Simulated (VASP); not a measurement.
# SbAs (R-3m) in VASP: notebook, part 3 of 3

VASP 6.6.1.

## 5. Single point, PBEsol

Input file INCAR:

```
SYSTEM = SbAs
PREC = Accurate ; ENCUT = 520
EDIFF = 1E-6 ; ISMEAR = 0
SIGMA = 0.15 ; LREAL = .FALSE.
LASPH = .TRUE. ; NELM = 60
ALGO = Normal ; ISIF = 2
LWAVE = .FALSE. ; LCHARG = .FALSE.
GGA = PS ; NBANDS = 12
```

Input file KPOINTS:

```
regular mesh
0
G
  18 18 18
  0 0 0
```

Input file POSCAR:

```
SbAs
1.0
    2.0403241893      1.1779817199      3.5153473176
   -2.0403241893      1.1779817199      3.5153473176
    0.0000000000     -2.3559634399      3.5153473175
Sb As
1 1
Direct
    0.5000000000      0.5000000000      0.5000000000
    0.0000000000      0.0000000000      0.0000000000
```

Potentials or basis: VASP PAW PBE potentials, release 64 (Sb, As).

The run is started by

```console
> cat potpaw_PBE.64/Sb/POTCAR potpaw_PBE.64/As/POTCAR > POTCAR
> mpirun -np 1 vasp_std > vasp.out
```

OUTCAR:

```text
SYSTEM = SbAs
   PREC = Accurate
   ENCUT = 520
   EDIFF = 1E-6
   ISMEAR = 0
   LREAL = .FALSE.
   LASPH = .TRUE.
   NELM = 60
   ISIF = 2
   GGA = PS

 ion  position               nearest neighbor table
   1  0.500  0.500  0.500-   2 2.94   2 2.94   2 2.94   2 2.94   2 2.94   2 2.94
   2  0.000  0.000  0.000-   1 2.94   1 2.94   1 2.94   1 2.94   1 2.94   1 2.94

  LATTYP: Found a trigonal (rhomboedric) cell.
 ALAT       =     4.2318117271
 COS(alpha) =     0.5350827320

  Lattice vectors:

 A1 = (   2.0403241893,   1.1779817199,   3.5153473176)
 A2 = (  -2.0403241893,   1.1779817199,   3.5153473176)
 A3 = (   0.0000000000,  -2.3559634399,   3.5153473175)

Analysis of symmetry for initial positions (statically):
=====================================================================
 Subroutine PRICEL returns:
 Original cell was already a primitive cell.

 Routine SETGRP: Setting up the symmetry group for a
 trigonal (rhombohedral) supercell.

 Subroutine GETGRP returns: Found 12 space group operations
 (whereof 12 operations were pure point group operations)
 out of a pool of 12 trial point group operations.

The static configuration has the point symmetry D_3d.

Analysis of symmetry for dynamics (positions and initial velocities):
=====================================================================
 Subroutine PRICEL returns:
 Original cell was already a primitive cell.

 Routine SETGRP: Setting up the symmetry group for a
 trigonal (rhombohedral) supercell.

 Subroutine GETGRP returns: Found 12 space group operations
 (whereof 12 operations were pure point group operations)
 out of a pool of 12 trial point group operations.

The dynamic configuration has the point symmetry D_3d.

 Subroutine INISYM returns: Found 12 space group operations
 (whereof 12 operations are pure point group operations),
 and found     1 'primitive' translations

----------------------------------------------------------------------------------------

                                     Primitive cell

  volume of cell :      50.6941

  direct lattice vectors                    reciprocal lattice vectors
     2.040324189  1.177981720  3.515347318     0.245059095  0.141484935  0.094822304
    -2.040324189  1.177981720  3.515347318    -0.245059095  0.141484935  0.094822304
     0.000000000 -2.355963440  3.515347317     0.000000000 -0.282969869  0.094822304

  length of vectors
     4.231811727  4.231811727  4.231811727     0.298434610  0.298434610  0.298434610

  position of ions in fractional coordinates (direct lattice)
     0.500000000  0.500000000  0.500000000
     0.000000000  0.000000000  0.000000000

  ion indices of the primitive-cell ions
   primitive index   ion index
                 1           1
                 2           2

----------------------------------------------------------------------------------------

 KPOINTS: regular mesh

Automatic generation of k-mesh.
 Grid dimensions read from file:
 generate k-points for:   18   18   18

 Generating k-lattice:

  Cartesian coordinates                     Fractional coordinates (reciprocal lattice)
     0.013614394  0.007860274  0.005267906     0.055555556  0.000000000 -0.000000000
    -0.013614394  0.007860274  0.005267906     0.000000000  0.055555556 -0.000000000
     0.000000000 -0.015720548  0.005267906     0.000000000  0.000000000  0.055555556

  Length of vectors
     0.016579701  0.016579701  0.016579701

  Shift w.r.t. Gamma in fractional coordinates (k-lattice)
     0.000000000  0.000000000  0.000000000

 Subroutine IBZKPT returns following result:
 ===========================================

 Found    580 irreducible k-points:

 Following reciprocal coordinates:
            Coordinates               Weight
  0.000000  0.000000  0.000000      1.000000
  0.055556 -0.000000  0.000000      6.000000
  0.111111 -0.000000  0.000000      6.000000
  0.166667 -0.000000  0.000000      6.000000
  0.222222 -0.000000  0.000000      6.000000
  0.277778 -0.000000  0.000000      6.000000
[... 16 lines left out ...]
 -0.277778  0.055556  0.000000     12.000000
 -0.222222  0.055556 -0.000000     12.000000
 [... further k-points ...]
   k-points           NKPTS =    580   k-points in BZ     NKDIM =    580   number of bands    NBANDS=     12
   number of dos      NEDOS =    301   number of ions     NIONS =      2
   total plane-waves  NPLWV =  32768
   dimension x,y,z NGX =    32 NGY =   32 NGZ =   32
   dimension x,y,z NGXF=    64 NGYF=   64 NGZF=   64
   ions per type =               1   1
   NGX,Y,Z   is equivalent  to a cutoff of  12.57, 12.57, 12.57 a.u.
   NGXF,Y,Z  is equivalent  to a cutoff of  25.14, 25.14, 25.14 a.u.
 SYSTEM =  SbAs
   PREC   = accura    normal or accurate (medium, high low for compatibility)
   ISTART =      0    job   : 0-new  1-cont  2-samecut
   ICHARG =      2    charge: 1-file 2-atom 10-const
   ISPIN  =      1    spin polarized calculation?
   LNONCOLLINEAR =      F non collinear calculations
   LSORBIT =      F    spin-orbit coupling
   LASPH  =      T    aspherical Exc in radial PAW
   ENCUT  =  520.0 eV  38.22 Ry    6.18 a.u.   7.87  7.87  7.87*2*pi/ulx,y,z
   NELM   =     60;   NELMIN=  2; NELMDL= -5     # of ELM steps
   EDIFF  = 0.1E-05   stopping-criterion for ELM
   LREAL  =      F    real-space projection
   EDIFFG = 0.1E-04   stopping-criterion for IOM
   NSW    =      0    number of steps for IOM
   IBRION =     -1    ionic relax: 0-MD 1-quasi-New 2-CG
   NFREE  =      0    steps in history (QN), initial steepest desc. (CG)
   ISIF   =      2    stress and relaxation
   ISYM   =      2    0-nonsym 1-usesym 2-fastsym
   POTIM  = 0.5000    time-step for ionic-motion
   TEBEG  =    0.0;   TEEND  =   0.0 temperature during run
   PSTRESS=    0.0 pullay stress
   NELECT =      10.0000    total number of electrons
   NUPDOWN=      -1.0000    fix difference up-down
   EMIN   =  10.00;   EMAX   =-10.00  energy-range for DOS
   EFERMI =   0.00;   METHOD = LEGACY
   ISMEAR =     0;   SIGMA  =   0.15  broadening in eV -4-tet -1-fermi 0-gaus
   EFERMI_NEDOS =   21; number of points for ismear=-14 and -15
   IALGO  =     38    algorithm
   IMIX   =      4    mixing-type and parameters
     AMIX     =   0.40;   BMIX     =  1.00
     AMIX_MAG =   1.60;   BMIX_MAG =  1.00
  volume/ion in A,a.u.               =      25.35       171.05
  Fermi-wavevector in a.u.,A,eV,Ry     =   0.952992  1.800893 12.356717  0.908193
  Thomas-Fermi vector in A             =   2.081606
   LORBIT       =      0    0 simple, 1 ext, 2 COOP (PROOUT), +10 PAW based schemes
   GGA     = PS    functional components
   LHFCALC =     F    Hartree Fock is set to
   AEXX    =    0.0000 exact exchange contribution
   IVDW    =     0    specifies the selected vdW correction
   LEPSILON=     F    determine dielectric tensor
   LRPA    =     F    only Hartree local field effects (RPA)
 non-spin polarized calculation
 Gauss-broadening in eV      SIGMA  =   0.15
  energy-cutoff  :      520.00
  volume of cell :       50.69
 maximum number of plane-waves:      1406
   NGX = 15   NGY = 15   NGZ = 15

 number of electron      10.0000000 magnetization

 number of electron       9.9999998 magnetization

 Free energy of the ion-electron system (eV)
  ---------------------------------------------------
  ext. energy  EPLUGINS =         0.00000000
  ---------------------------------------------------
  free energy    TOTEN  =        -9.57511754 eV

  energy without entropy =       -9.56501227  energy(sigma->0) =       -9.57006491

 E-fermi :   6.2474     XC(G=0): -10.0005

 val. band max:        6.2444364994   @ k =  -0.1111  -0.1667   0.0556
 cond. band min:       6.2492760512   @ k =  -0.1111   0.4444   0.1111
 fundamental gap:      0.0048395519
 Fermi energy:         6.2474454633

 k-point     1 :       0.0000    0.0000    0.0000
  band No.  band energies     occupation
      1      -7.1287      2.00000
      2       1.1561      2.00000
      3       4.1311      2.00000
      4       4.7904      2.00000
      5       4.7904      2.00000
      6       9.8249      0.00000
      7       9.8249      0.00000
      8      10.0725      0.00000
      9      11.1784      0.00000
     10      11.8721      0.00000
     11      11.8721      0.00000
     12      13.9349      0.00000
[... 331 lines left out ...]
 k-point    24 :      -0.2222    0.0556   -0.0000
  band No.  band energies     occupation
      1      -6.4178      2.00000
      2      -0.9031      2.00000
      3       4.1102      2.00000
      4       4.9071      2.00000
      5       5.6905      2.00000
      6       7.3048      0.00000
      7       7.4835      0.00000
      8       9.1369      0.00000
      9      11.6827      0.00000
     10      12.5064      0.00000
     11      13.8509      0.00000
     12      16.2327      0.00000

 [... further k-points ...]
[... 5 lines left out ...]
  --------------------------------------------------------------------------------------
  -------------------------------------------------------------------------------------
  Total       -0.9923974     -0.9923974     -1.6477336      0.0000000     -0.0000000     -0.0000000
  in kB      -31.3645428    -31.3645428    -52.0763290      0.0000000     -0.0000000     -0.0000000
  external PRESSURE =     -38.2684716 kB  Pullay stress =       0.0000000 kB

 VOLUME and BASIS-vectors are now :
 -----------------------------------------------------------------------------
  energy-cutoff  :      520.00
  volume of cell :       50.69
      direct lattice vectors                 reciprocal lattice vectors
     2.040324189  1.177981720  3.515347318     0.245059095  0.141484935  0.094822304
    -2.040324189  1.177981720  3.515347318    -0.245059095  0.141484935  0.094822304
     0.000000000 -2.355963440  3.515347317     0.000000000 -0.282969869  0.094822304

 POSITION                                       TOTAL-FORCE (eV/Angst)
 -----------------------------------------------------------------------------------
      0.00000     -0.00000      5.27302         0.000000      0.000000      0.000000
      0.00000      0.00000      0.00000        -0.000000      0.000000     -0.000000
 -----------------------------------------------------------------------------------
    total drift:                               -0.000000     -0.000000     -0.000000

  FREE ENERGIE OF THE ION-ELECTRON SYSTEM (eV)
  ---------------------------------------------------
  free  energy   TOTEN  =        -9.5751175396 eV

  energy  without entropy=       -9.5650122736  energy(sigma->0) =       -9.57006491
```

OSZICAR:

```text
N       E                     dE             d eps       ncg     rms          rms(c)
DAV:   1     0.237340581791E+02    0.23734E+02   -0.39134E+03 13920   0.686E+02
DAV:   2    -0.814170914541E+01   -0.31876E+02   -0.30674E+02 18864   0.104E+02
DAV:   3    -0.963695456986E+01   -0.14952E+01   -0.14767E+01 17040   0.216E+01
DAV:   4    -0.964772850709E+01   -0.10774E-01   -0.10771E-01 16252   0.222E+00
DAV:   5    -0.964781391149E+01   -0.85404E-04   -0.85404E-04 17088   0.222E-01    0.273E+00
DAV:   6    -0.957595586656E+01    0.71858E-01   -0.33236E-01 15164   0.174E+00    0.161E+00
DAV:   7    -0.957578414969E+01    0.17172E-03   -0.18753E-02 17228   0.723E-01    0.692E-01
DAV:   8    -0.957515017115E+01    0.63398E-03   -0.18185E-03 15188   0.193E-01    0.888E-02
DAV:   9    -0.957511692649E+01    0.33245E-04   -0.46715E-04 15924   0.871E-02    0.450E-02
DAV:  10    -0.957511695149E+01   -0.24995E-07   -0.46718E-05 16336   0.375E-02    0.707E-03
DAV:  11    -0.957511753957E+01   -0.58809E-06   -0.15376E-06 15044   0.800E-03
   1 F= -.95751175E+01 E0= -.95700649E+01  d E =-.101053E-01
```

Wall time 2 min (1 thread of AMD EPYC 9R45 (Zen 5), shared host); peak memory 0.47 GiB.

Results:

| Quantity | Value |
| --- | --- |
| Free energy | -9.5751 eV |
| Pressure | -3.8 GPa |
| Band gap on the k mesh | zero (bands 5 and 6 overlap by 0.85 eV) |

Levels at points of the mesh, in eV from the Fermi level:
| k point | band 1 | band 2 | band 3 | band 4 | band 5 | band 6 | band 7 | band 8 | band 9 | band 10 |
| --- | --- | --- | --- | --- | --- | --- | --- | --- | --- | --- |
| (0.00, 0.00, 0.00) | -13.38 | -5.09 | -2.12 | -1.46 | -1.46 | 3.58 | 3.58 | 3.83 | 4.93 | 5.62 |
| (0.50, 0.00, 0.00) | -11.00 | -9.86 | -1.10 | -0.84 | -0.59 | -0.14 | -0.12 | 0.51 | 8.67 | 9.23 |
| (0.50, 0.50, 0.00) | -10.90 | -7.80 | -5.97 | -3.93 | -3.49 | 2.40 | 5.45 | 5.61 | 7.22 | 9.89 |
| (0.50, 0.50, 0.50) | -11.16 | -10.11 | -0.66 | -0.66 | 0.10 | 0.10 | 0.14 | 0.97 | 8.61 | 9.54 |

Caveat: the cell stands under tension; the PAW data sets were made with another functional, which shifts forces and pressure a little; spin-orbit coupling is left out, which moves the levels of the heavy elements.

## 6. The runs side by side

```tsv
cell	gap on the mesh (eV)	pressure (GPa)
a = 4.065 Å, angles 63.0°, 2 atoms	none	-3.9
a = 4.629 Å, angles 48.3°, 2 atoms	none	-5.1
a = 4.459 Å, angles 51.9°, 2 atoms	none	-4.5
a = 4.232 Å, angles 57.7°, 2 atoms	none	-3.8
```

Alike in all rows: task single point; level PBEsol; potentials or basis VASP PAW PBE potentials, release 64 (Sb, As); no spin polarisation; k mesh 18 × 18 × 18; cutoff (eV) 520; smearing gaussian 0.15 eV.

Caveats: the PAW data sets were made with another functional, which shifts forces and pressure a little; spin-orbit coupling is left out, which moves the levels of the heavy elements; the cell stands under tension (at least some runs); the stress differs along the axes, from -12 to -2 GPa (at least some runs); the stress differs along the axes, from -9 to -2 GPa (at least some runs).

Absolute energies hang on the potentials; compare differences alone.
